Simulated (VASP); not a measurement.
# RbBi2 (Fd-3m) in VASP: single point with PBEsol

Aim: the single point of RbBi2 with PBEsol.

Program: VASP 6.6.1. These are calculated values, not measurements. Logs are shortened: lines on timing, memory, paths and dates and some standing lists are left out, and cuts for length are marked.

**1. The cell of the first run**

It takes space group Fd-3m (No. 227, cubic). Conventional cell: a = 9.603 Å, b = 9.603 Å, c = 9.603 Å, α = 90.00°, β = 90.00°, γ = 90.00°. Within 5.2 Å of Rb (site symmetry -43m) lie 12 Bi at 3.98 Å and 4 Rb at 4.16 Å. Bi (site symmetry -3m) has 6 Bi at 3.40 Å and 6 Rb at 3.98 Å within 4.5 Å.

**2. Single point, PBEsol**

Contents of INCAR:

```
SYSTEM = RbBi2
  ALGO = Normal
  EDIFF = 1E-6
  ENCUT = 500
  GGA = PS
  GGA_COMPAT = .False.
  ISIF = 2
  ISMEAR = 1
  LASPH = .True.
  LCHARG = .True.
  LELF = .True.
  LREAL = .False.
  LVHAR = .True.
  LWAVE = .False.
  NBANDS = 48
  NELM = 120
  PREC = Accurate
  SIGMA = 0.15
```

Contents of KPOINTS:

```
k-points
0
Gamma
  5 5 5
  0 0 0
```

Contents of POSCAR:

```
RbBi2
1.0
    0.0000000000      4.8013940000      4.8013940000
    4.8013940000      0.0000000000      4.8013940000
    4.8013940000      4.8013940000      0.0000000000
Rb Bi
2 4
Direct
    0.5000000000      0.5000000000      0.5000000000
    0.7500000000      0.7500000000      0.7500000000
    0.6250000000      0.1250000000      0.1250000000
    0.1250000000      0.1250000000      0.1250000000
    0.1250000000      0.1250000000      0.6250000000
    0.1250000000      0.6250000000      0.1250000000
```

Potentials or basis: VASP PAW PBE potentials, release 64 (Rb_sv, Bi_d).

Run with:

```bash
cat potpaw_PBE.64/Rb_sv/POTCAR potpaw_PBE.64/Bi_d/POTCAR > POTCAR
mpirun -np 1 vasp_std > vasp.out
```

OUTCAR:

```text
SYSTEM = RbBi2
   EDIFF = 1E-6
   ENCUT = 500
   GGA = PS
   ISIF = 2
   ISMEAR = 1
   LASPH = .True.
   LREAL = .False.
   NELM = 120
   PREC = Accurate

 ion  position               nearest neighbor table
   1  0.500  0.500  0.500-   4 3.98   3 3.98   5 3.98   6 3.98   4 3.98   5 3.98   3 3.98   4 3.98
                             6 3.98   5 3.98   6 3.98   3 3.98   2 4.16   2 4.16   2 4.16   2 4.16
   2  0.750  0.750  0.750-   3 3.98   5 3.98   6 3.98   4 3.98   3 3.98   6 3.98   3 3.98   4 3.98
                             5 3.98   4 3.98   5 3.98   6 3.98   1 4.16   1 4.16   1 4.16   1 4.16
   3  0.625  0.125  0.125-   4 3.40   5 3.40   6 3.40   4 3.40   5 3.40   6 3.40   1 3.98   2 3.98
                             2 3.98   1 3.98   2 3.98   1 3.98
   4  0.125  0.125  0.125-   3 3.40   5 3.40   6 3.40   5 3.40   6 3.40   3 3.40   1 3.98   2 3.98
                             1 3.98   2 3.98   1 3.98   2 3.98
   5  0.125  0.125  0.625-   4 3.40   3 3.40   4 3.40   6 3.40   6 3.40   3 3.40   1 3.98   2 3.98
                             1 3.98   2 3.98   1 3.98   2 3.98
   6  0.125  0.625  0.125-   4 3.40   5 3.40   3 3.40   4 3.40   5 3.40   3 3.40   1 3.98   2 3.98
                             1 3.98   2 3.98   1 3.98   2 3.98

  LATTYP: Found a face centered cubic cell.
 ALAT       =     9.6027880000

  Lattice vectors:

 A1 = (   0.0000000000,   4.8013940000,   4.8013940000)
 A2 = (   4.8013940000,   0.0000000000,   4.8013940000)
 A3 = (   4.8013940000,   4.8013940000,   0.0000000000)

Analysis of symmetry for initial positions (statically):
=====================================================================
 Subroutine PRICEL returns:
 Original cell was already a primitive cell.

 Routine SETGRP: Setting up the symmetry group for a
 face centered cubic supercell.

 Subroutine GETGRP returns: Found 48 space group operations
 (whereof 24 operations were pure point group operations)
 out of a pool of 48 trial point group operations.

The static configuration has the point symmetry T_d .
 The point group associated with its full space group is O_h .

Analysis of symmetry for dynamics (positions and initial velocities):
=====================================================================
 Subroutine PRICEL returns:
 Original cell was already a primitive cell.

 Routine SETGRP: Setting up the symmetry group for a
 face centered cubic supercell.

 Subroutine GETGRP returns: Found 48 space group operations
 (whereof 24 operations were pure point group operations)
 out of a pool of 48 trial point group operations.

The dynamic configuration has the point symmetry T_d .
 The point group associated with its full space group is O_h .

 Subroutine INISYM returns: Found 48 space group operations
 (whereof 24 operations are pure point group operations),
 and found     1 'primitive' translations

----------------------------------------------------------------------------------------

                                     Primitive cell

  volume of cell :     221.3768

  direct lattice vectors                    reciprocal lattice vectors
     0.000000000  4.801394000  4.801394000    -0.104136424  0.104136424  0.104136424
     4.801394000  0.000000000  4.801394000     0.104136424 -0.104136424  0.104136424
     4.801394000  4.801394000  0.000000000     0.104136424  0.104136424 -0.104136424

  length of vectors
     6.790196513  6.790196513  6.790196513     0.180369577  0.180369577  0.180369577

  position of ions in fractional coordinates (direct lattice)
     0.500000000  0.500000000  0.500000000
     0.750000000  0.750000000  0.750000000
     0.625000000  0.125000000  0.125000000
     0.125000000  0.125000000  0.125000000
     0.125000000  0.125000000  0.625000000
     0.125000000  0.625000000  0.125000000

  ion indices of the primitive-cell ions
   primitive index   ion index
                 1           1
                 2           2
                 3           3
                 4           4
                 5           5
                 6           6

----------------------------------------------------------------------------------------

 KPOINTS: k-points

Automatic generation of k-mesh.
 Grid dimensions read from file:
 generate k-points for:    5    5    5

 Generating k-lattice:

  Cartesian coordinates                     Fractional coordinates (reciprocal lattice)
    -0.020827285  0.020827285  0.020827285     0.200000000  0.000000000  0.000000000
     0.020827285 -0.020827285  0.020827285     0.000000000  0.200000000  0.000000000
     0.020827285  0.020827285 -0.020827285     0.000000000  0.000000000  0.200000000

  Length of vectors
     0.036073915  0.036073915  0.036073915

  Shift w.r.t. Gamma in fractional coordinates (k-lattice)
     0.000000000  0.000000000  0.000000000

 Subroutine IBZKPT returns following result:
 ===========================================

 Found     10 irreducible k-points:

 Following reciprocal coordinates:
            Coordinates               Weight
  0.000000  0.000000  0.000000      1.000000
  0.200000  0.000000  0.000000      8.000000
  0.400000  0.000000  0.000000      8.000000
  0.200000  0.200000  0.000000      6.000000
  0.400000  0.200000  0.000000     24.000000
 -0.400000  0.200000  0.000000     24.000000
 -0.200000  0.200000  0.000000     12.000000
  0.400000  0.400000  0.000000      6.000000
 -0.400000  0.400000  0.000000     12.000000
 -0.400000  0.400000  0.200000     24.000000
   k-points           NKPTS =     10   k-points in BZ     NKDIM =     10   number of bands    NBANDS=     48
   number of dos      NEDOS =    301   number of ions     NIONS =      6
   total plane-waves  NPLWV = 125000
   dimension x,y,z NGX =    50 NGY =   50 NGZ =   50
   dimension x,y,z NGXF=   100 NGYF=  100 NGZF=  100
   ions per type =               2   4
   NGX,Y,Z   is equivalent  to a cutoff of  12.24, 12.24, 12.24 a.u.
   NGXF,Y,Z  is equivalent  to a cutoff of  24.48, 24.48, 24.48 a.u.
 SYSTEM =  RbBi2
   PREC   = accura    normal or accurate (medium, high low for compatibility)
   ISTART =      0    job   : 0-new  1-cont  2-samecut
   ICHARG =      2    charge: 1-file 2-atom 10-const
   ISPIN  =      1    spin polarized calculation?
   LNONCOLLINEAR =      F non collinear calculations
   LSORBIT =      F    spin-orbit coupling
   LASPH  =      T    aspherical Exc in radial PAW
   ENCUT  =  500.0 eV  36.75 Ry    6.06 a.u.  12.38 12.38 12.38*2*pi/ulx,y,z
   NELM   =    120;   NELMIN=  2; NELMDL= -5     # of ELM steps
   EDIFF  = 0.1E-05   stopping-criterion for ELM
   LREAL  =      F    real-space projection
[... 7 lines left out ...]
   TEBEG  =    0.0;   TEEND  =   0.0 temperature during run
   PSTRESS=    0.0 pullay stress
   NELECT =      78.0000    total number of electrons
   NUPDOWN=      -1.0000    fix difference up-down
   EMIN   =  10.00;   EMAX   =-10.00  energy-range for DOS
   EFERMI =   0.00;   METHOD = LEGACY
   ISMEAR =     1;   SIGMA  =   0.15  broadening in eV -4-tet -1-fermi 0-gaus
   EFERMI_NEDOS =   21; number of points for ismear=-14 and -15
   IALGO  =     38    algorithm
   IMIX   =      4    mixing-type and parameters
     AMIX     =   0.40;   BMIX     =  1.00
     AMIX_MAG =   1.60;   BMIX_MAG =  1.00
  volume/ion in A,a.u.               =      36.90       248.99
  Fermi-wavevector in a.u.,A,eV,Ry     =   1.156278  2.185049 18.190709  1.336979
  Thomas-Fermi vector in A             =   2.292900
   LORBIT       =      0    0 simple, 1 ext, 2 COOP (PROOUT), +10 PAW based schemes
   GGA     = PS    functional components
   LHFCALC =     F    Hartree Fock is set to
   AEXX    =    0.0000 exact exchange contribution
   IVDW    =     0    specifies the selected vdW correction
   LEPSILON=     F    determine dielectric tensor
   LRPA    =     F    only Hartree local field effects (RPA)
 non-spin polarized calculation
 Methfessel and Paxton  Order N= 1 SIGMA  =   0.15
  energy-cutoff  :      500.00
  volume of cell :      221.38
 maximum number of plane-waves:      5654
 NGX is ok and might be reduce to    50
   NGX = 25   NGY = 25   NGZ = 25

 number of electron      78.0000008 magnetization

 Free energy of the ion-electron system (eV)
  ---------------------------------------------------
  ext. energy  EPLUGINS =         0.00000000
  ---------------------------------------------------
  free energy    TOTEN  =       -20.89662852 eV

  energy without entropy =      -20.87565216  energy(sigma->0) =      -20.88963640

 E-fermi :   4.5973     XC(G=0):  -9.0642

 val. band max:        4.5797605651   @ k =   0.4000   0.4000   0.0000
 cond. band min:       4.6051441905   @ k =  -0.4000   0.2000   0.0000
 fundamental gap:      0.0253836254
 Fermi energy:         4.5972685308

 k-point     1 :       0.0000    0.0000    0.0000
  band No.  band energies     occupation
      1     -23.0019      2.00000
      2     -22.9659      2.00000
      3     -18.2259      2.00000
      4     -18.1549      2.00000
      5     -18.1549      2.00000
      6     -18.1549      2.00000
[... 40 lines left out ...]
     47       8.4244      0.00000
     48       8.4244      0.00000

 k-point     2 :       0.2000    0.0000    0.0000
  band No.  band energies     occupation
      1     -22.9993      2.00000
      2     -22.9684      2.00000
      3     -18.2133      2.00000
      4     -18.1495      2.00000
      5     -18.1495      2.00000
      6     -18.1491      2.00000
[... 40 lines left out ...]
     47       8.2975      0.00000
     48       8.2975      0.00000

 k-point     3 :       0.4000    0.0000    0.0000
  band No.  band energies     occupation
      1     -22.9939      2.00000
      2     -22.9737      2.00000
      3     -18.1945      2.00000
      4     -18.1466      2.00000
      5     -18.1466      2.00000
      6     -18.1223      2.00000
[... 346 lines left out ...]
     47       8.3571      0.00000
     48       8.6883      0.00000

 k-point    10 :      -0.4000    0.4000    0.2000
  band No.  band energies     occupation
      1     -22.9883      2.00000
      2     -22.9794      2.00000
      3     -18.1624      2.00000
      4     -18.1406      2.00000
      5     -18.1340      2.00000
      6     -18.1023      2.00000
[... 40 lines left out ...]
     47       8.3337      0.00000
     48       8.8098      0.00000

------------------------ aborting loop because EDIFF is reached ----------------------------------------

  FORCE on cell =-STRESS in cart. coord.  units (eV):
  Direction    XX          YY          ZZ          XY          YZ          ZX
  --------------------------------------------------------------------------------------
  -------------------------------------------------------------------------------------
  Total       -0.6985673     -0.6985673     -0.6985673     -0.0000000     -0.0000000      0.0000000
  in kB       -5.0557642     -5.0557642     -5.0557642     -0.0000000     -0.0000000      0.0000000
  external PRESSURE =      -5.0557642 kB  Pullay stress =       0.0000000 kB

 VOLUME and BASIS-vectors are now :
 -----------------------------------------------------------------------------
  energy-cutoff  :      500.00
  volume of cell :      221.38
      direct lattice vectors                 reciprocal lattice vectors
     0.000000000  4.801394000  4.801394000    -0.104136424  0.104136424  0.104136424
     4.801394000  0.000000000  4.801394000     0.104136424 -0.104136424  0.104136424
     4.801394000  4.801394000  0.000000000     0.104136424  0.104136424 -0.104136424

 POSITION                                       TOTAL-FORCE (eV/Angst)
 -----------------------------------------------------------------------------------
      4.80139      4.80139      4.80139         0.000000      0.000000      0.000000
      7.20209      7.20209      7.20209        -0.000000     -0.000000     -0.000000
      1.20035      3.60105      3.60105         0.000000     -0.000000     -0.000000
      1.20035      1.20035      1.20035        -0.000000     -0.000000     -0.000000
      3.60105      3.60105      1.20035         0.000000     -0.000000     -0.000000
      3.60105      1.20035      3.60105        -0.000000     -0.000000     -0.000000
 -----------------------------------------------------------------------------------
    total drift:                                0.000000      0.000000      0.000000

  FREE ENERGIE OF THE ION-ELECTRON SYSTEM (eV)
  ---------------------------------------------------
  free  energy   TOTEN  =       -20.8966285246 eV

  energy  without entropy=      -20.8756521577  energy(sigma->0) =      -20.88963640
```

It took 2 min on 1 thread of Intel Xeon (Emerald Rapids), shared host; peak memory 0.38 GiB.

What came out:

```
Free energy            : -20.8966 eV
Pressure               : -0.5 GPa
Band gap on the k mesh : zero (bands 39 and 40 overlap by 1.77 eV)
```

Caveat: the PAW data sets were made with another functional, which shifts forces and pressure a little; spin-orbit coupling is left out, which moves the levels of the heavy elements.

The gap in the log of VASP goes by the Fermi energy; the results here count the filled bands.